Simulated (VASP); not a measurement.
# KP2Ru2 (I4/mmm) in VASP: further runs

Runs on KP2Ru2. Level: PBEsol. Tasks: single point.

All numbers are computed with VASP 6.6.1; they aren't measurements. Logs are shortened: lines on timing, memory, paths and dates and some standing lists are left out, and cuts for length are marked.

### 1 The cell of the first run

The structure is tetragonal, space group I4/mmm (No. 139). The conventional cell has a = 4.001 Å, b = 4.001 Å, c = 12.184 Å, α = 90.00°, β = 90.00°, γ = 90.00°. K (site symmetry 4/mmm) has 10 P at 3.42 to 4.17 Å and 8 Ru at 3.64 Å and 4 K at 4.00 Å within 4.5 Å. P (site symmetry 4mm) has 4 Ru at 2.29 Å within 3.0 Å. Within 3.0 Å of Ru (site symmetry -4m2) lie 4 P at 2.29 Å and 4 Ru at 2.83 Å.

### 2 Single point, PBEsol

Input file INCAR:

```
  PREC = Accurate
  ENCUT = 520
  EDIFF = 1E-6
  ISMEAR = 0
  SIGMA = 0.1
  LREAL = False
  LASPH = True
  NELM = 80
  ALGO = Normal
  ISIF = 2
  LWAVE = False
  LCHARG = False
  GGA = PS
  NBANDS = 32
```

Input file KPOINTS:

```
Automatic mesh
0
Gamma
  12 12 12
```

Input file POSCAR:

```
KP2Ru2
1.0
   -2.0007075764      2.0007075764      6.0918439703
    2.0007075764     -2.0007075764      6.0918439703
    2.0007075764      2.0007075764     -6.0918439703
K P Ru
1 2 2
Direct
    0.0000000000      0.0000000000      0.0000000000
    0.3418783853      0.3418783853      0.0000000000
    0.6581216147      0.6581216147      0.0000000000
    0.7500000000      0.2500000000      0.5000000000
    0.2500000000      0.7500000000      0.5000000000
```

Potentials or basis: VASP PAW PBE potentials, release 64 (K_sv, P, Ru_pv).

Started as:

```sh
cat potpaw_PBE.64/K_sv/POTCAR potpaw_PBE.64/P/POTCAR potpaw_PBE.64/Ru_pv/POTCAR > POTCAR
mpirun -np 1 vasp_std > vasp.out
```

OUTCAR:

```text
PREC = Accurate
   ENCUT = 520
   EDIFF = 1E-6
   ISMEAR = 0
   LREAL = False
   LASPH = True
   NELM = 80
   ISIF = 2
   GGA = PS

 ion  position               nearest neighbor table
   1  0.000  0.000  0.000-
   2  0.342  0.342  0.000-   4 2.29   5 2.29   5 2.29   4 2.29
   3  0.658  0.658  0.000-   4 2.29   5 2.29   5 2.29   4 2.29
   4  0.750  0.250  0.500-   3 2.29   2 2.29   2 2.29   3 2.29   5 2.83   5 2.83   5 2.83   5 2.83

   5  0.250  0.750  0.500-   3 2.29   2 2.29   2 2.29   3 2.29   4 2.83   4 2.83   4 2.83   4 2.83

  LATTYP: Found a body centered tetragonal cell.
 ALAT       =     4.0014151528
 C/A-ratio  =     3.0448447550

  Lattice vectors:

 A1 = (  -2.0007075764,   2.0007075764,   6.0918439703)
 A2 = (   2.0007075764,  -2.0007075764,   6.0918439703)
 A3 = (   2.0007075764,   2.0007075764,  -6.0918439703)

Analysis of symmetry for initial positions (statically):
=====================================================================
 Subroutine PRICEL returns:
 Original cell was already a primitive cell.

 Routine SETGRP: Setting up the symmetry group for a
 body centered tetragonal supercell.

 Subroutine GETGRP returns: Found 16 space group operations
 (whereof 16 operations were pure point group operations)
 out of a pool of 16 trial point group operations.

The static configuration has the point symmetry D_4h.

Analysis of symmetry for dynamics (positions and initial velocities):
=====================================================================
 Subroutine PRICEL returns:
 Original cell was already a primitive cell.

 Routine SETGRP: Setting up the symmetry group for a
 body centered tetragonal supercell.

 Subroutine GETGRP returns: Found 16 space group operations
 (whereof 16 operations were pure point group operations)
 out of a pool of 16 trial point group operations.

The dynamic configuration has the point symmetry D_4h.

 Subroutine INISYM returns: Found 16 space group operations
 (whereof 16 operations are pure point group operations),
 and found     1 'primitive' translations

----------------------------------------------------------------------------------------

                                     Primitive cell

  volume of cell :      97.5385

  direct lattice vectors                    reciprocal lattice vectors
    -2.000707576  2.000707576  6.091843970     0.000000000  0.249911584  0.082076954
     2.000707576 -2.000707576  6.091843970     0.249911584  0.000000000  0.082076954
     2.000707576  2.000707576 -6.091843970     0.249911584  0.249911584  0.000000000

  length of vectors
     6.716861214  6.716861214  6.716861214     0.263044533  0.263044533  0.353428352

  position of ions in fractional coordinates (direct lattice)
     0.000000000  0.000000000  0.000000000
     0.341878385  0.341878385  0.000000000
     0.658121615  0.658121615  0.000000000
     0.750000000  0.250000000  0.500000000
     0.250000000  0.750000000  0.500000000

  ion indices of the primitive-cell ions
   primitive index   ion index
                 1           1
                 2           2
                 3           3
                 4           4
                 5           5

----------------------------------------------------------------------------------------

 KPOINTS: Automatic mesh

Automatic generation of k-mesh.
 Grid dimensions read from file:
 generate k-points for:   12   12   12

 Generating k-lattice:

  Cartesian coordinates                     Fractional coordinates (reciprocal lattice)
     0.000000000  0.020825965  0.006839746     0.083333333  0.000000000 -0.000000000
     0.020825965  0.000000000  0.006839746     0.000000000  0.083333333 -0.000000000
     0.020825965  0.020825965  0.000000000     0.000000000  0.000000000  0.083333333

  Length of vectors
     0.021920378  0.021920378  0.029452363

  Shift w.r.t. Gamma in fractional coordinates (k-lattice)
     0.000000000  0.000000000  0.000000000

 Subroutine IBZKPT returns following result:
 ===========================================

 Found    163 irreducible k-points:

 Following reciprocal coordinates:
            Coordinates               Weight
  0.000000  0.000000  0.000000      1.000000
  0.083333  0.000000  0.000000      8.000000
  0.166667  0.000000  0.000000      8.000000
  0.250000  0.000000 -0.000000      8.000000
  0.333333  0.000000  0.000000      8.000000
  0.416667 -0.000000  0.000000      8.000000
[... 16 lines left out ...]
  0.500000  0.166667  0.000000     16.000000
 -0.416667  0.166667 -0.000000     16.000000
 [... further k-points ...]
   k-points           NKPTS =    163   k-points in BZ     NKDIM =    163   number of bands    NBANDS=     32
   number of dos      NEDOS =    301   number of ions     NIONS =      5
   total plane-waves  NPLWV = 125000
   dimension x,y,z NGX =    50 NGY =   50 NGZ =   50
   dimension x,y,z NGXF=   100 NGYF=  100 NGZF=  100
   ions per type =               1   2   2
   NGX,Y,Z   is equivalent  to a cutoff of  12.38, 12.38, 12.38 a.u.
   NGXF,Y,Z  is equivalent  to a cutoff of  24.75, 24.75, 24.75 a.u.
 SYSTEM =  unknown system
   PREC   = accura    normal or accurate (medium, high low for compatibility)
   ISTART =      0    job   : 0-new  1-cont  2-samecut
   ICHARG =      2    charge: 1-file 2-atom 10-const
   ISPIN  =      1    spin polarized calculation?
   LNONCOLLINEAR =      F non collinear calculations
   LSORBIT =      F    spin-orbit coupling
   LASPH  =      T    aspherical Exc in radial PAW
   ENCUT  =  520.0 eV  38.22 Ry    6.18 a.u.  12.49 12.49 12.49*2*pi/ulx,y,z
   NELM   =     80;   NELMIN=  2; NELMDL= -5     # of ELM steps
   EDIFF  = 0.1E-05   stopping-criterion for ELM
   LREAL  =      F    real-space projection
   EDIFFG = 0.1E-04   stopping-criterion for IOM
   NSW    =      0    number of steps for IOM
   IBRION =     -1    ionic relax: 0-MD 1-quasi-New 2-CG
   NFREE  =      0    steps in history (QN), initial steepest desc. (CG)
   ISIF   =      2    stress and relaxation
   ISYM   =      2    0-nonsym 1-usesym 2-fastsym
   POTIM  = 0.5000    time-step for ionic-motion
   TEBEG  =    0.0;   TEEND  =   0.0 temperature during run
   PSTRESS=    0.0 pullay stress
   NELECT =      47.0000    total number of electrons
   NUPDOWN=      -1.0000    fix difference up-down
   EMIN   =  10.00;   EMAX   =-10.00  energy-range for DOS
   EFERMI =   0.00;   METHOD = LEGACY
   ISMEAR =     0;   SIGMA  =   0.10  broadening in eV -4-tet -1-fermi 0-gaus
   EFERMI_NEDOS =   21; number of points for ismear=-14 and -15
   IALGO  =     38    algorithm
   IMIX   =      4    mixing-type and parameters
     AMIX     =   0.40;   BMIX     =  1.00
     AMIX_MAG =   1.60;   BMIX_MAG =  1.00
  volume/ion in A,a.u.               =      19.51       131.64
  Fermi-wavevector in a.u.,A,eV,Ry     =   1.283459  2.425386 22.412440  1.647268
  Thomas-Fermi vector in A             =   2.415711
   LORBIT       =      0    0 simple, 1 ext, 2 COOP (PROOUT), +10 PAW based schemes
   GGA     = PS    functional components
   LHFCALC =     F    Hartree Fock is set to
   AEXX    =    0.0000 exact exchange contribution
   IVDW    =     0    specifies the selected vdW correction
   LEPSILON=     F    determine dielectric tensor
   LRPA    =     F    only Hartree local field effects (RPA)
 non-spin polarized calculation
 Gauss-broadening in eV      SIGMA  =   0.10
  energy-cutoff  :      520.00
  volume of cell :       97.54
 maximum number of plane-waves:      2671
 NGX is ok and might be reduce to    50
   NGX = 25   NGY = 25   NGZ = 25

 number of electron      47.0000001 magnetization

 Free energy of the ion-electron system (eV)
  ---------------------------------------------------
  ext. energy  EPLUGINS =         0.00000000
  ---------------------------------------------------
  free energy    TOTEN  =       -36.10739602 eV

  energy without entropy =      -36.09700588  energy(sigma->0) =      -36.10220095

 E-fermi :   5.9105     XC(G=0): -10.4949

 val. band max:        5.9087734945   @ k =   0.2500   0.2500  -0.0000
 cond. band min:       5.9119640457   @ k =   0.0833   0.0833   0.0000
 fundamental gap:      0.0031905511
 Fermi energy:         5.9105182247

 k-point     1 :       0.0000    0.0000    0.0000
  band No.  band energies     occupation
      1     -36.6841      2.00000
      2     -36.6841      2.00000
      3     -36.3583      2.00000
      4     -36.3583      2.00000
      5     -36.2791      2.00000
      6     -36.1954      2.00000
[... 24 lines left out ...]
     31      12.5142      0.00000
     32      12.5719      0.00000

 k-point     2 :       0.0833    0.0000    0.0000
  band No.  band energies     occupation
      1     -36.6793      2.00000
      2     -36.6786      2.00000
      3     -36.3647      2.00000
      4     -36.3639      2.00000
      5     -36.2776      2.00000
      6     -36.1968      2.00000
[... 24 lines left out ...]
     31      12.4257      0.00000
     32      12.6313      0.00000

 k-point     3 :       0.1667    0.0000    0.0000
  band No.  band energies     occupation
      1     -36.6652      2.00000
      2     -36.6626      2.00000
      3     -36.3832      2.00000
      4     -36.3805      2.00000
      5     -36.2732      2.00000
      6     -36.2008      2.00000
[... 24 lines left out ...]
     31      12.1841      0.00000
     32      12.5512      0.00000

 k-point     4 :       0.2500    0.0000   -0.0000
  band No.  band energies     occupation
      1     -36.6423      2.00000
      2     -36.6371      2.00000
      3     -36.4122      2.00000
      4     -36.4068      2.00000
      5     -36.2663      2.00000
      6     -36.2071      2.00000
[... 24 lines left out ...]
     31      11.9108      0.00000
     32      12.3554      0.00000

 k-point     5 :       0.3333    0.0000    0.0000
  band No.  band energies     occupation
      1     -36.6116      2.00000
      2     -36.6037      2.00000
      3     -36.4490      2.00000
      4     -36.4409      2.00000
      5     -36.2574      2.00000
      6     -36.2155      2.00000
[... 584 lines left out ...]
     31      12.2742      0.00000
     32      12.6618      0.00000

 k-point    22 :       0.4167    0.1667    0.0000
  band No.  band energies     occupation
      1     -36.6646      2.00000
      2     -36.5926      2.00000
      3     -36.4647      2.00000
      4     -36.3908      2.00000
      5     -36.2454      2.00000
      6     -36.2266      2.00000
[... 24 lines left out ...]
     31      12.3914      0.00000
     32      12.5735      0.00000

 k-point    23 :       0.5000    0.1667    0.0000
  band No.  band energies     occupation
      1     -36.6325      2.00000
      2     -36.6325      2.00000
      3     -36.4246      2.00000
      4     -36.4246      2.00000
      5     -36.2359      2.00000
      6     -36.2359      2.00000
[... 24 lines left out ...]
     31      12.2940      0.00000
     32      12.5074      0.00000

 k-point    24 :      -0.4167    0.1667   -0.0000
  band No.  band energies     occupation
      1     -36.6646      2.00000
      2     -36.5926      2.00000
      3     -36.4647      2.00000
      4     -36.3908      2.00000
      5     -36.2453      2.00000
      6     -36.2266      2.00000
[... 24 lines left out ...]
     31      12.2838      0.00000
     32      12.6758      0.00000

 [... further k-points ...]
[... 5 lines left out ...]
  --------------------------------------------------------------------------------------
  -------------------------------------------------------------------------------------
  Total        0.0497674      0.0497674      0.0230606      0.0000000      0.0000000      0.0000000
  in kB        0.8174852      0.8174852      0.3787955      0.0000000      0.0000000      0.0000000
  external PRESSURE =       0.6712553 kB  Pullay stress =       0.0000000 kB

 VOLUME and BASIS-vectors are now :
 -----------------------------------------------------------------------------
  energy-cutoff  :      520.00
  volume of cell :       97.54
      direct lattice vectors                 reciprocal lattice vectors
    -2.000707576  2.000707576  6.091843970     0.000000000  0.249911584  0.082076954
     2.000707576 -2.000707576  6.091843970     0.249911584  0.000000000  0.082076954
     2.000707576  2.000707576 -6.091843970     0.249911584  0.249911584  0.000000000

 POSITION                                       TOTAL-FORCE (eV/Angst)
 -----------------------------------------------------------------------------------
      0.00000      0.00000      0.00000         0.000000      0.000000      0.000000
      0.00000      0.00000      4.16534        -0.000000     -0.000000      0.011798
      0.00000      0.00000      8.01835         0.000000      0.000000     -0.011798
      0.00000      2.00071      3.04592         0.000000      0.000000     -0.000000
      2.00071      0.00000      3.04592         0.000000      0.000000      0.000000
 -----------------------------------------------------------------------------------
    total drift:                               -0.000000      0.000000      0.000000

  FREE ENERGIE OF THE ION-ELECTRON SYSTEM (eV)
  ---------------------------------------------------
  free  energy   TOTEN  =       -36.1073960183 eV

  energy  without entropy=      -36.0970058809  energy(sigma->0) =      -36.10220095
```

It took 8 min on 1 thread of Intel Xeon 6975P-C (Granite Rapids), shared host; peak memory 0.67 GiB.

What came out:

| Property | Result |
| --- | --- |
| Free energy | -36.1074 eV |
| Pressure | 0.1 GPa |
| Largest force | 0.012 eV/Å |
| Band gap on the k mesh | zero (an odd number of electrons rules out a gap without spin polarisation) |

Forces in eV/Å, atoms in the order of the input:
```
K    0.000  0.000  0.000
P    0.000  0.000  0.012
P    0.000  0.000 -0.012
Ru   0.000  0.000  0.000
Ru   0.000  0.000  0.000
```

Caveat: the PAW data sets were made with another functional, which shifts forces and pressure a little.

### 3 Single point, PBEsol

Input file INCAR:

```
SYSTEM = KP2Ru2
PREC = Accurate
ENCUT = 520
EDIFF = 1E-6
ISMEAR = 0
SIGMA = 0.1
LREAL = .FALSE.
LASPH = .TRUE.
NELM = 100
ALGO = Normal
ISIF = 2
LWAVE = .FALSE.
LCHARG = .FALSE.
GGA = PS
NBANDS = 32
```

Input file KPOINTS:

```
Automatic mesh
0
G
  12 12 12
  0 0 0
```

POSCAR is that of step 2.

Potentials or basis: VASP PAW PBE potentials, release 64 (K_sv, P, Ru_pv).

Started as:

```sh
cat potpaw_PBE.64/K_sv/POTCAR potpaw_PBE.64/P/POTCAR potpaw_PBE.64/Ru_pv/POTCAR > POTCAR
mpirun -np 1 vasp_std > vasp.out
```

It took 8.4 min on 1 thread of Intel Xeon 6975P-C (Granite Rapids), shared host; peak memory 0.67 GiB.

Results (log left out):

| Property | Result |
| --- | --- |
| Free energy | -36.1074 eV |
| Pressure | 0.1 GPa |
| Largest force | 0.012 eV/Å |
| Band gap on the k mesh | zero (an odd number of electrons rules out a gap without spin polarisation) |

Forces on the atoms (eV/Å):
```
K    0.000  0.000  0.000
P    0.000  0.000  0.012
P    0.000  0.000 -0.012
Ru   0.000  0.000  0.000
Ru   0.000  0.000  0.000
```

Levels at points of the mesh, in eV from the Fermi level:
```
           k point  band 21  band 22  band 23  band 24  band 25  band 26  band 27  band 28
(0.00, 0.00, 0.00)    -0.19    -0.01     0.61     0.61     1.63     3.13     3.73     4.08
(0.50, 0.00, 0.00)    -2.03    -1.99    -0.79    -0.44     2.55     2.85     2.89     3.45
(0.50, 0.50, 0.00)    -2.22    -0.85    -0.61    -0.61    -0.16    -0.12     1.91     1.95
(0.50, 0.50, 0.50)    -0.18     0.70     0.70     1.14     1.53     1.63     4.35     4.35
```

Caveat: the PAW data sets were made with another functional, which shifts forces and pressure a little.
